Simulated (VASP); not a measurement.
Write the native input for VASP 6.6.1 that does the following.

```yaml
Task: single point
Functional: PBEsol
Potentials_or_basis: VASP PAW PBE potentials, release 64 (Al, La, Si)
Cutoff: 520 eV
k_mesh: 9 × 9 × 6
Occupations: gaussian, width 0.05 eV
Spin: no spin polarisation
Dipole_correction: no
Further_INCAR_settings: ALGO = Fast; EDIFF = 1e-07; NBANDS = 20
```

The structure of LaAl2Si2 lies in POSCAR:

```
LaAl2Si2
1.0
    4.2102100091     -0.0000000029      0.0000000000
   -2.1051050021      3.6461488246      0.0000000000
    0.0000000000      0.0000000000      6.9259334988
Al La Si
2 1 2
Direct
    0.3333333333      0.6666666667      0.6370538217
    0.6666666667      0.3333333333      0.3629461783
    0.0000000000      0.0000000000      0.0000000000
    0.3333333333      0.6666666667      0.2707120322
    0.6666666667      0.3333333333      0.7292879678
```

The input as run:

INCAR

```
PREC     = Accurate       # precision mode
ENCUT    = 520            # plane-wave cutoff, eV
EDIFF    = 1E-7           # SCF threshold, eV
ISMEAR   = 0              # smearing method
SIGMA    = 0.05           # smearing width, eV
LREAL    = False          # projectors in reciprocal space
LASPH    = True           # aspherical terms in the spheres
NELM     = 80             # most SCF steps
ALGO     = Fast           # electronic algorithm
ISIF     = 2              # what is computed and relaxed
LWAVE    = False          # write WAVECAR
LCHARG   = True           # write CHGCAR
GGA      = PS             # functional
LELF     = True           # ELF
LVHAR    = True         
NBANDS   = 20             # bands
```

KPOINTS

```
regular mesh
0
Gamma
  9 9 6
```

Potentials or basis: VASP PAW PBE potentials, release 64 (Al, La, Si).

Launch:

```sh
$ cat potpaw_PBE.64/Al/POTCAR potpaw_PBE.64/La/POTCAR potpaw_PBE.64/Si/POTCAR > POTCAR
$ mpirun -np 1 vasp_std > vasp.out
```

Results of the run:

```
Pressure               : 0.0 GPa
Largest force          : 0.003 eV/Å
Band gap on the k mesh : zero (an odd number of electrons rules out a gap without spin polarisation)
```

Caveat: the PAW data sets were made with another functional, which shifts forces and pressure a little; spin-orbit coupling is left out, which moves the levels of the heavy elements.

Wall time 11 min on 1 thread of Oxide Virtual Turin-like Processor, on a shared host, peak memory 0.31 GiB.
